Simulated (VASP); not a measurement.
VASP 6.6.1 run: CsGeBr3

INCAR

```
LREAL = .FALSE.
NELM = 120
ENCUT = 520
NBANDS = 30
ISMEAR = -1
LCHARG = .FALSE.
SIGMA = 0.02
IBRION = -1
LWAVE = .FALSE.
MAGMOM = 3 3 -3 3 -3
PREC = Accurate
ISPIN = 2
EDIFF = 1E-7
LASPH = .TRUE.
GGA = PE
NSW = 0
ISIF = 2
```

KPOINTS

```
KPOINTS created by Atomic Simulation Environment
0
Gamma
4 4 4
0 0 0
```

POSCAR

```
Cs Ge Br
 1.0000000000000000
     3.8758336206895962    2.2377135842226736    3.3040937432112876
    -3.8758336206895962    2.2377135842226736    3.3040937432112876
     0.0000000000000000   -4.4754271684953473    3.3040937431774249
 Cs  Ge  Br
   1   1   3
Cartesian
 -0.0000000000000000 -0.0000000000001276  0.0252918946010652
  0.0000000000000001 -0.0000000000239119  4.7403811243158911
 -1.8782172591346169 -1.0843892401752597  3.4270566291998108
  0.0000000000000001  2.1687784802986574  3.4270566292162208
  1.8782172591346171 -1.0843892401752597  3.4270566291998108
```

The recommended PBE PAW datasets give the neutral cell 44 valence electrons.

Command

```
mpirun -np 1 vasp_std
```

OSZICAR

```
N       E                     dE             d eps       ncg     rms          rms(c)
DAV:   1     0.387272299898E+03    0.38727E+03   -0.19126E+04  3736   0.189E+03
DAV:   2     0.454517087716E+02   -0.34182E+03   -0.32555E+03  3372   0.521E+02
DAV:   3    -0.638962639795E+01   -0.51841E+02   -0.51391E+02  3490   0.135E+02
DAV:   4    -0.865184338831E+01   -0.22622E+01   -0.22575E+01  3658   0.355E+01
DAV:   5    -0.869827757858E+01   -0.46434E-01   -0.46425E-01  3546   0.467E+00    0.255E+01
DAV:   6    -0.147269026395E+02   -0.60286E+01   -0.59654E+00  3686   0.184E+01    0.947E+00
DAV:   7    -0.158135533939E+02   -0.10867E+01   -0.17209E+00  3078   0.867E+00    0.300E+00
DAV:   8    -0.158484567356E+02   -0.34903E-01   -0.11919E-01  3662   0.195E+00    0.147E+00
DAV:   9    -0.158531226690E+02   -0.46659E-02   -0.16035E-02  3562   0.722E-01    0.628E-01
DAV:  10    -0.158568906806E+02   -0.37680E-02   -0.45986E-03  3450   0.435E-01    0.164E-01
DAV:  11    -0.158576665523E+02   -0.77587E-03   -0.90414E-04  3430   0.188E-01    0.661E-02
DAV:  12    -0.158578123462E+02   -0.14579E-03   -0.11146E-04  3622   0.648E-02    0.342E-02
DAV:  13    -0.158578882611E+02   -0.75915E-04   -0.80829E-05  3370   0.524E-02    0.133E-02
DAV:  14    -0.158579015590E+02   -0.13298E-04   -0.19547E-05  3512   0.260E-02    0.542E-03
DAV:  15    -0.158579028417E+02   -0.12827E-05   -0.24078E-06  3586   0.924E-03    0.248E-03
DAV:  16    -0.158579030198E+02   -0.17807E-06   -0.42126E-07  3338   0.371E-03    0.108E-03
DAV:  17    -0.158579030433E+02   -0.23503E-07   -0.72079E-08  2272   0.170E-03
   1 F= -.15857903E+02 E0= -.15857903E+02  d E =-.436566E-11  mag=    -0.0000
```

It converged. Results: pressure 2.1 GPa; largest force 0.26 eV/Å; magnetic moment of the cell 0.00 μB.

On sound settings PBE gives a gap of 0.91 eV on its mesh and a pressure of 2.1 GPa for the intended cell.

The run took about 3.8 min on one core of a shared host (Intel Xeon Platinum 8488C) and held 0.43 GiB at most.
